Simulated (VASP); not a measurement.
# Ti2AlC (P6_3/mmc) in VASP: further runs

Ti2AlC is run at these levels: r2SCAN; tasks: single point.

Program: VASP 6.6.1. These are calculated values, not measurements. Logs are shortened: lines on timing, memory, paths and dates and some standing lists are left out, and cuts for length are marked.

## Step 1: The cell of the first run

The structure is hexagonal, space group P6_3/mmc (No. 194). The conventional cell has a = 2.995 Å, b = 2.995 Å, c = 13.417 Å, α = 90.00°, β = 90.00°, γ = 120.00°. Ti (site symmetry 3m) has 3 C at 2.07 Å and 3 Al at 2.81 Å and 9 Ti at 2.87 to 2.99 Å within 3.0 Å. Al (site symmetry -6m2) has 6 Ti at 2.81 Å and 6 Al at 2.99 Å and 6 C at 3.77 Å within 3.8 Å. C (site symmetry -3m) has 6 Ti at 2.07 Å within 2.7 Å.

## Step 2: Single point, r2SCAN (13.03 Å³/atom)

Input file POSCAR:

```
Ti2AlC
1.0
    2.9947146604      0.0000000000      0.0000000000
   -1.4973573302      2.5934989730      0.0000000000
    0.0000000000      0.0000000000     13.4172722347
Ti Al C
4 2 2
Direct
    0.3333333333      0.6666666667      0.0853104602
    0.6666666667      0.3333333333      0.5853104602
    0.6666666667      0.3333333333      0.9146895398
    0.3333333333      0.6666666667      0.4146895398
    0.3333333333      0.6666666667      0.7500000000
    0.6666666667      0.3333333333      0.2500000000
    0.0000000000      0.0000000000      0.0000000000
    0.0000000000      0.0000000000      0.5000000000
```

Input file INCAR.step1:

```
PREC     = Accurate       # precision mode
ENCUT    = 520            # plane-wave cutoff, eV
ISMEAR   = 0              # smearing method
SIGMA    = 0.1            # smearing width, eV
LREAL    = False          # projectors in reciprocal space
LASPH    = True           # aspherical terms in the spheres
NELM     = 100            # most SCF steps
NBANDS   = 41             # bands
GGA      = PE             # functional
ALGO     = Normal         # electronic algorithm
EDIFF    = 1E-4           # SCF threshold, eV
LWAVE    = True           # write WAVECAR
LCHARG   = False          # write CHGCAR
```

Input file INCAR.step2:

```
PREC     = Accurate       # precision mode
ENCUT    = 520            # plane-wave cutoff, eV
EDIFF    = 1E-6           # SCF threshold, eV
ISMEAR   = 0              # smearing method
SIGMA    = 0.1            # smearing width, eV
LREAL    = False          # projectors in reciprocal space
LASPH    = True           # aspherical terms in the spheres
NELM     = 100            # most SCF steps
ALGO     = Normal         # electronic algorithm
ISIF     = 2              # what is computed and relaxed
LWAVE    = False          # write WAVECAR
LCHARG   = False          # write CHGCAR
METAGGA  = R2SCAN         # meta-GGA
LMIXTAU  = True         
NBANDS   = 41             # bands
ISTART   = 1
```

Input file KPOINTS:

```
Automatic mesh
0
Gamma
  12 12 4
```

Potentials or basis: VASP PAW PBE potentials, release 64 (Ti_sv, Al, C).

On the command line:

```
$ cat potpaw_PBE.64/Ti_sv/POTCAR potpaw_PBE.64/Al/POTCAR potpaw_PBE.64/C/POTCAR > POTCAR
$ cp INCAR.step1 INCAR
$ mpirun -np 1 vasp_std > vasp.out
$ cp INCAR.step2 INCAR
$ mpirun -np 1 vasp_std > vasp.out
```

OUTCAR:

```text
PREC = Accurate
   ENCUT = 520
   EDIFF = 1E-6
   ISMEAR = 0
   LREAL = False
   LASPH = True
   NELM = 100
   ISIF = 2
   METAGGA = R2SCAN
   ISTART = 1

 ion  position               nearest neighbor table
   1  0.333  0.667  0.085-   7 2.07   7 2.07   7 2.07   6 2.81   6 2.81   6 2.81   3 2.87   3 2.87
                             3 2.87
   2  0.667  0.333  0.585-   8 2.07   8 2.07   8 2.07   5 2.81   5 2.81   5 2.81   4 2.87   4 2.87
                             4 2.87
   3  0.667  0.333  0.915-   7 2.07   7 2.07   7 2.07   5 2.81   5 2.81   5 2.81   1 2.87   1 2.87
                             1 2.87
   4  0.333  0.667  0.415-   8 2.07   8 2.07   8 2.07   6 2.81   6 2.81   6 2.81   2 2.87   2 2.87
                             2 2.87
   5  0.333  0.667  0.750-   2 2.81   3 2.81   2 2.81   3 2.81   2 2.81   3 2.81
   6  0.667  0.333  0.250-   1 2.81   4 2.81   1 2.81   4 2.81   1 2.81   4 2.81
   7  0.000  0.000  0.000-   1 2.07   3 2.07   3 2.07   1 2.07   3 2.07   1 2.07
   8  0.000  0.000  0.500-   2 2.07   4 2.07   2 2.07   4 2.07   2 2.07   4 2.07

  LATTYP: Found a hexagonal cell.
 ALAT       =     2.9947146604
 C/A-ratio  =     4.4803174112

  Lattice vectors:

 A1 = (   2.9947146604,   0.0000000000,   0.0000000000)
 A2 = (  -1.4973573302,   2.5934989730,   0.0000000000)
 A3 = (   0.0000000000,   0.0000000000,  13.4172722347)

Analysis of symmetry for initial positions (statically):
=====================================================================
 Subroutine PRICEL returns:
 Original cell was already a primitive cell.

 Routine SETGRP: Setting up the symmetry group for a
 hexagonal supercell.

 Subroutine GETGRP returns: Found 24 space group operations
 (whereof 12 operations were pure point group operations)
 out of a pool of 24 trial point group operations.

The static configuration has the point symmetry D_3d.
 The point group associated with its full space group is D_6h.

Analysis of symmetry for dynamics (positions and initial velocities):
=====================================================================
 Subroutine PRICEL returns:
 Original cell was already a primitive cell.

 Routine SETGRP: Setting up the symmetry group for a
 hexagonal supercell.

 Subroutine GETGRP returns: Found 24 space group operations
 (whereof 12 operations were pure point group operations)
 out of a pool of 24 trial point group operations.

The dynamic configuration has the point symmetry D_3d.
 The point group associated with its full space group is D_6h.

 Subroutine INISYM returns: Found 24 space group operations
 (whereof 12 operations are pure point group operations),
 and found     1 'primitive' translations

----------------------------------------------------------------------------------------

                                     Primitive cell

  volume of cell :     104.2091

  direct lattice vectors                    reciprocal lattice vectors
     2.994714660  0.000000000  0.000000000     0.333921630  0.192789743  0.000000000
    -1.497357330  2.593498973  0.000000000     0.000000000  0.385579486  0.000000000
     0.000000000  0.000000000 13.417272235     0.000000000  0.000000000  0.074530798

  length of vectors
     2.994714660  2.994714660 13.417272235     0.385579486  0.385579486  0.074530798

  position of ions in fractional coordinates (direct lattice)
     0.333333333  0.666666667  0.085310460
     0.666666667  0.333333333  0.585310460
     0.666666667  0.333333333  0.914689540
     0.333333333  0.666666667  0.414689540
     0.333333333  0.666666667  0.750000000
     0.666666667  0.333333333  0.250000000
     0.000000000  0.000000000  0.000000000
     0.000000000  0.000000000  0.500000000

  ion indices of the primitive-cell ions
   primitive index   ion index
                 1           1
                 2           2
                 3           3
                 4           4
                 5           5
                 6           6
                 7           7
                 8           8

----------------------------------------------------------------------------------------

 KPOINTS: Automatic mesh

Automatic generation of k-mesh.
 Grid dimensions read from file:
 generate k-points for:   12   12    4

 Generating k-lattice:

  Cartesian coordinates                     Fractional coordinates (reciprocal lattice)
     0.027826802  0.016065812  0.000000000     0.083333333  0.000000000  0.000000000
     0.000000000  0.032131624  0.000000000     0.000000000  0.083333333  0.000000000
     0.000000000  0.000000000  0.018632699     0.000000000  0.000000000  0.250000000

  Length of vectors
     0.032131624  0.032131624  0.018632699

  Shift w.r.t. Gamma in fractional coordinates (k-lattice)
     0.000000000  0.000000000  0.000000000

 Subroutine IBZKPT returns following result:
 ===========================================

 Found     57 irreducible k-points:

 Following reciprocal coordinates:
            Coordinates               Weight
  0.000000  0.000000  0.000000      1.000000
  0.083333  0.000000  0.000000      6.000000
  0.166667  0.000000  0.000000      6.000000
  0.250000  0.000000  0.000000      6.000000
  0.333333  0.000000  0.000000      6.000000
  0.416667  0.000000  0.000000      6.000000
[... 16 lines left out ...]
  0.250000  0.000000  0.250000     12.000000
  0.333333  0.000000  0.250000     12.000000
 [... further k-points ...]
   k-points           NKPTS =     57   k-points in BZ     NKDIM =     57   number of bands    NBANDS=     41
   number of dos      NEDOS =    301   number of ions     NIONS =      8
   total plane-waves  NPLWV =  57600
   dimension x,y,z NGX =    24 NGY =   24 NGZ =  100
   dimension x,y,z NGXF=    48 NGYF=   48 NGZF=  200
   ions per type =               4   2   2
   NGX,Y,Z   is equivalent  to a cutoff of  13.32, 13.32, 12.39 a.u.
   NGXF,Y,Z  is equivalent  to a cutoff of  26.65, 26.65, 24.78 a.u.
 SYSTEM =  unknown system
   PREC   = accura    normal or accurate (medium, high low for compatibility)
   ISTART =      1    job   : 0-new  1-cont  2-samecut
   ICHARG =      0    charge: 1-file 2-atom 10-const
   ISPIN  =      1    spin polarized calculation?
   LNONCOLLINEAR =      F non collinear calculations
   LSORBIT =      F    spin-orbit coupling
   LASPH  =      T    aspherical Exc in radial PAW
   ENCUT  =  520.0 eV  38.22 Ry    6.18 a.u.   5.57  5.57 24.95*2*pi/ulx,y,z
   NELM   =    100;   NELMIN=  2; NELMDL=  0     # of ELM steps
   EDIFF  = 0.1E-05   stopping-criterion for ELM
   LREAL  =      F    real-space projection
   EDIFFG = 0.1E-04   stopping-criterion for IOM
   NSW    =      0    number of steps for IOM
   IBRION =     -1    ionic relax: 0-MD 1-quasi-New 2-CG
   NFREE  =      0    steps in history (QN), initial steepest desc. (CG)
   ISIF   =      2    stress and relaxation
   ISYM   =      2    0-nonsym 1-usesym 2-fastsym
   POTIM  = 0.5000    time-step for ionic-motion
   TEBEG  =    0.0;   TEEND  =   0.0 temperature during run
   PSTRESS=    0.0 pullay stress
   NELECT =      62.0000    total number of electrons
   NUPDOWN=      -1.0000    fix difference up-down
   EMIN   =  10.00;   EMAX   =-10.00  energy-range for DOS
   EFERMI =   0.00;   METHOD = LEGACY
   ISMEAR =     0;   SIGMA  =   0.10  broadening in eV -4-tet -1-fermi 0-gaus
   EFERMI_NEDOS =   21; number of points for ismear=-14 and -15
   IALGO  =     38    algorithm
   IMIX   =      4    mixing-type and parameters
     AMIX     =   0.40;   BMIX     =  1.00
     AMIX_MAG =   1.60;   BMIX_MAG =  1.00
  volume/ion in A,a.u.               =      13.03        87.90
  Fermi-wavevector in a.u.,A,eV,Ry     =   1.376903  2.601970 25.794782  1.895863
  Thomas-Fermi vector in A             =   2.502106
   LORBIT       =      0    0 simple, 1 ext, 2 COOP (PROOUT), +10 PAW based schemes
   METAGGA = R2SCAN    functional components
   LHFCALC =     F    Hartree Fock is set to
   AEXX    =    0.0000 exact exchange contribution
   IVDW    =     0    specifies the selected vdW correction
   LEPSILON=     F    determine dielectric tensor
   LRPA    =     F    only Hartree local field effects (RPA)
 non-spin polarized calculation
 Gauss-broadening in eV      SIGMA  =   0.10
  energy-cutoff  :      520.00
  volume of cell :      104.21
 maximum number of plane-waves:      2870
 NGX is ok and might be reduce to    24
   NGX = 11   NGY = 11   NGZ = 49

 number of electron      62.0000007 magnetization

 Free energy of the ion-electron system (eV)
  ---------------------------------------------------
  ext. energy  EPLUGINS =         0.00000000
  ---------------------------------------------------
  free energy    TOTEN  =       -91.30197423 eV

  energy without entropy =      -91.28507403  energy(sigma->0) =      -91.29352413

 E-fermi :   8.7287     XC(G=0): -12.5641

 val. band max:        8.7212954466   @ k =   0.1667   0.0833   0.0000
 cond. band min:       8.7312155085   @ k =   0.3333   0.3333   0.2500
 fundamental gap:      0.0099200619
 Fermi energy:         8.7287076854

 k-point     1 :       0.0000    0.0000    0.0000
  band No.  band energies     occupation
      1     -50.0348      2.00000
      2     -50.0347      2.00000
      3     -49.9508      2.00000
      4     -49.9506      2.00000
      5     -25.5778      2.00000
      6     -25.5737      2.00000
[... 33 lines left out ...]
     40      11.7524      0.00000
     41      11.8246      0.00000

 k-point     2 :       0.0833    0.0000    0.0000
  band No.  band energies     occupation
      1     -50.0292      2.00000
      2     -50.0291      2.00000
      3     -49.9477      2.00000
      4     -49.9475      2.00000
      5     -25.5686      2.00000
      6     -25.5647      2.00000
[... 957 lines left out ...]
     40      11.9067      0.00000
     41      12.0222      0.00000

 k-point    24 :       0.3333    0.0000    0.2500
  band No.  band energies     occupation
      1     -49.9680      2.00000
      2     -49.9679      2.00000
      3     -49.9194      2.00000
      4     -49.9194      2.00000
      5     -25.5049      2.00000
      6     -25.5037      2.00000
[... 33 lines left out ...]
     40      11.9201      0.00000
     41      12.1658      0.00000

 [... further k-points ...]

------------------------ aborting loop because EDIFF is reached ----------------------------------------

  FORCE on cell =-STRESS in cart. coord.  units (eV):
  Direction    XX          YY          ZZ          XY          YZ          ZX
  --------------------------------------------------------------------------------------
  -------------------------------------------------------------------------------------
  Total        7.0145229      7.0145229      6.9749210      0.0000000      0.0000000      0.0000000
  in kB      107.8457315    107.8457315    107.2368660      0.0000000      0.0000000      0.0000000
  external PRESSURE =     107.6427763 kB  Pullay stress =       0.0000000 kB

 VOLUME and BASIS-vectors are now :
 -----------------------------------------------------------------------------
  energy-cutoff  :      520.00
  volume of cell :      104.21
      direct lattice vectors                 reciprocal lattice vectors
     2.994714660  0.000000000  0.000000000     0.333921630  0.192789743  0.000000000
    -1.497357330  2.593498973  0.000000000     0.000000000  0.385579486  0.000000000
     0.000000000  0.000000000 13.417272235     0.000000000  0.000000000  0.074530798

 POSITION                                       TOTAL-FORCE (eV/Angst)
 -----------------------------------------------------------------------------------
     -0.00000      1.72900      1.14463         0.000000     -0.000000      0.102797
      1.49736      0.86450      7.85327        -0.000000      0.000000      0.102797
      1.49736      0.86450     12.27264        -0.000000      0.000000     -0.102797
     -0.00000      1.72900      5.56400         0.000000     -0.000000     -0.102797
     -0.00000      1.72900     10.06295        -0.000000      0.000000      0.000000
      1.49736      0.86450      3.35432         0.000000     -0.000000      0.000000
      0.00000      0.00000      0.00000        -0.000000     -0.000000      0.000000
      0.00000      0.00000      6.70864        -0.000000     -0.000000      0.000000
 -----------------------------------------------------------------------------------
    total drift:                               -0.000000      0.000000     -0.000000

  FREE ENERGIE OF THE ION-ELECTRON SYSTEM (eV)
  ---------------------------------------------------
  free  energy   TOTEN  =       -91.3019742320 eV

  energy  without entropy=      -91.2850740257  energy(sigma->0) =      -91.29352413
```

Wall time 22 min (1 thread of Oxide Virtual Turin-like, shared host); peak memory 0.34 GiB.

Results:

| Quantity | Value |
| --- | --- |
| Free energy | -91.3020 eV |
| Pressure | 10.8 GPa |
| Largest force | 0.103 eV/Å |
| Band gap on the k mesh | zero (bands 31 and 32 overlap by 2.15 eV) |

Forces on the atoms (eV/Å):
```
Ti   0.000  0.000  0.103
Ti   0.000  0.000  0.103
Ti   0.000  0.000 -0.103
Ti   0.000  0.000 -0.103
Al   0.000  0.000  0.000
Al   0.000  0.000  0.000
C    0.000  0.000  0.000
C    0.000  0.000  0.000
```

Caveat: the cell stands under pressure; the PAW data sets were made with another functional, which shifts forces and pressure a little.

## Step 3: Single point, r2SCAN (13.44 Å³/atom)

This run uses another cell than the first one, of 13.44 Å³/atom.

Input file POSCAR:

```
Ti2AlC
1.0
    3.0252789469      0.0000000000      0.0000000000
   -1.5126394734      2.6199684216      0.0000000000
    0.0000000000      0.0000000000     13.5671354040
Ti Al C
4 2 2
Direct
    0.3333333333      0.6666666667      0.0843806016
    0.6666666667      0.3333333333      0.5843806016
    0.6666666667      0.3333333333      0.9156193984
    0.3333333333      0.6666666667      0.4156193984
    0.3333333333      0.6666666667      0.7500000000
    0.6666666667      0.3333333333      0.2500000000
    0.0000000000      0.0000000000      0.0000000000
    0.0000000000      0.0000000000      0.5000000000
```

Input file INCAR.step1:

```
  ALGO = Normal
  EDIFF = 1E-4
  ENCUT = 520
  GGA = PE
  ISMEAR = 0
  LASPH = True
  LCHARG = False
  LREAL = False
  LWAVE = True
  NBANDS = 41
  NELM = 100
  PREC = Accurate
  SIGMA = 0.1
```

Input file INCAR.step2:

```
  ALGO = Normal
  EDIFF = 1E-6
  ENCUT = 520
  ISIF = 2
  ISMEAR = 0
  ISTART = 1
  LASPH = True
  LCHARG = True
  LELF = True
  LMIXTAU = True
  LREAL = False
  LVHAR = True
  LWAVE = False
  METAGGA = R2SCAN
  NBANDS = 41
  NELM = 100
  PREC = Accurate
  SIGMA = 0.1
```

Input file KPOINTS:

```
k-points
0
Gamma
  12 12 4
```

Potentials or basis: VASP PAW PBE potentials, release 64 (Ti_sv, Al, C).

On the command line:

```
$ cat potpaw_PBE.64/Ti_sv/POTCAR potpaw_PBE.64/Al/POTCAR potpaw_PBE.64/C/POTCAR > POTCAR
$ cp INCAR.step1 INCAR
$ mpirun -np 1 vasp_std > vasp.out
$ cp INCAR.step2 INCAR
$ mpirun -np 1 vasp_std > vasp.out
```

It took 28 min on 1 thread of Oxide Virtual Turin-like, shared host; peak memory 0.35 GiB.

It converged, with:

- Free energy: -91.4640 eV
- Pressure: 5.3 GPa
- Largest force: 0.099 eV/Å
- Band gap on the k mesh: zero (bands 31 and 32 overlap by 2.09 eV)

Forces in eV/Å, atoms in the order of the input:
```
Ti   0.000  0.000  0.099
Ti   0.000  0.000  0.099
Ti   0.000  0.000 -0.099
Ti   0.000  0.000 -0.099
Al   0.000  0.000  0.000
Al   0.000  0.000  0.000
C    0.000  0.000  0.000
C    0.000  0.000  0.000
```

Levels at points of the mesh, in eV from the Fermi level:
```
           k point  band 29  band 30  band 31  band 32  band 33  band 34  band 35  band 36
(0.00, 0.00, 0.00)     0.42     0.82     1.12     1.13     1.15     1.15     1.95     1.95
(0.50, 0.00, 0.00)    -1.34    -1.29    -0.89    -0.87     1.80     2.34     2.37     2.61
(0.00, 0.00, 0.50)     0.65     0.65     1.14     1.14     1.14     1.14     1.97     1.97
(0.50, 0.00, 0.50)    -1.31    -1.31    -0.88    -0.88     2.08     2.08     2.48     2.48
```

Caveat: the cell stands under pressure; the PAW data sets were made with another functional, which shifts forces and pressure a little.
